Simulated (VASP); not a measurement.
A VASP 6.6.1 single-point calculation on K3BrCl2

INCAR

```
ENCUT = 500
ISIF = 2
LCHARG = .FALSE.
EDIFF = 1E-7
GGA = PE
LREAL = .FALSE.
SIGMA = 0.02
NBANDS = 33
NELM = 51
ALGO = Damped
TIME = 0.2
LASPH = .TRUE.
NSW = 0
ISMEAR = -1
IBRION = -1
PREC = Accurate
LWAVE = .FALSE.
```

KPOINTS

```
KPOINTS created by Atomic Simulation Environment
0
Gamma
6 6 2
0 0 0
```

POSCAR

```
K  Br Cl
 1.0000000000000000
     4.5230984568508337    0.0000000000000000   -0.0000000000000000
    -2.2615492284254168    3.9171181674510143    0.0000000000000000
    -0.0000000000000000   -0.0000000000000000   11.0874806520302638
 K   Br  Cl
   3   1   2
Cartesian
 -0.0000000000000000 -0.0000000000000000  5.5437403260151319
  0.0000000000000000  2.6114121116340097  1.9702605469359340
  2.2615492284254173  1.3057060558170048  9.1172201050943311
  0.0000000000000000 -0.0000000000000000 -0.0000000000000000
  0.0000000000000000  2.6114121116340097  7.3288373706743508
  2.2615492284254173  1.3057060558170048  3.7586432813559121
```

The recommended PBE PAW datasets give the neutral cell 48 valence electrons.

Command

```
mpirun -np 1 vasp_std
```

Task: Predict the outcome of this run.

Result: It didn't converge.

OSZICAR

```
N       E                     dE             d eps       ncg     rms           ort
DAV:   1     0.557947126545E+03    0.55795E+03   -0.20233E+04   462   0.128E+03
DAV:   2     0.108493938945E+03   -0.44945E+03   -0.42480E+03   462   0.395E+02
DAV:   3     0.112882953166E+02   -0.97206E+02   -0.92779E+02   462   0.165E+02
DAV:   4    -0.121633889599E+02   -0.23452E+02   -0.23157E+02   462   0.877E+01
DAV:   5    -0.182922910358E+02   -0.61289E+01   -0.60581E+01   462   0.358E+01
SDA:   6    -0.173656337081E+02    0.92666E+00   -0.11832E+01   462   0.592E+01   0.000E+00
DMP:   7    -0.183523968939E+02   -0.98676E+00   -0.96367E+00   462   0.277E+01   0.394E+01
DMP:   8    -0.190742043368E+02   -0.72181E+00   -0.45588E+00   462   0.104E+01   0.238E+01
DMP:   9    -0.193954585973E+02   -0.32125E+00   -0.19577E+00   462   0.508E+00   0.905E+00
DMP:  10    -0.195332124627E+02   -0.13775E+00   -0.98768E-01   462   0.301E+00   0.372E+00
...
DMP:  43    -0.198030826835E+02   -0.60434E-04   -0.57215E-04   462   0.130E-03   0.300E-03
DMP:  44    -0.198031397245E+02   -0.57041E-04   -0.53911E-04   462   0.122E-03   0.284E-03
DMP:  45    -0.198031934798E+02   -0.53755E-04   -0.50704E-04   462   0.115E-03   0.267E-03
DMP:  46    -0.198032440447E+02   -0.50565E-04   -0.47559E-04   462   0.107E-03   0.252E-03
DMP:  47    -0.198032914812E+02   -0.47437E-04   -0.44567E-04   462   0.100E-03   0.236E-03
DMP:  48    -0.198033359407E+02   -0.44460E-04   -0.41827E-04   462   0.942E-04   0.221E-03
DMP:  49    -0.198033776732E+02   -0.41732E-04   -0.39311E-04   462   0.886E-04   0.208E-03
DMP:  50    -0.198034169012E+02   -0.39228E-04   -0.36955E-04   462   0.833E-04   0.195E-03
DMP:  51    -0.198034537832E+02   -0.36882E-04   -0.34734E-04   462   0.783E-04   0.184E-03
   1 F= -.19803454E+02 E0= -.19803454E+02  d E =-.132238E-11
```

Standard output (part)

```
POSCAR found type information on POSCAR K BrCl
 POSCAR found :  3 types and       6 ions
 LDA part: xc-table for (Slater+PW92), standard interpolation
 POSCAR, INCAR and KPOINTS ok, starting setup
 WAVECAR not read
 entering main loop
 final diagonalization occupied
|     The electronic self-consistency was not achieved in the given           |
|     number of steps (NELM). The forces and other quantities evaluated       |
|     might not be reliable so examine the results carefully. If you find     |
|     spurious results, we suggest increasing NELM, if you were close to      |
|     convergence or switching to a different ALGO or adjusting the           |
|     density mixing parameters otherwise.                                    |
```

Timing: the VASP run behind this (6 atoms in its input) lasted 2.9 min of wall time on one MPI rank of Intel Xeon Platinum 8488C. The host was shared with other jobs.
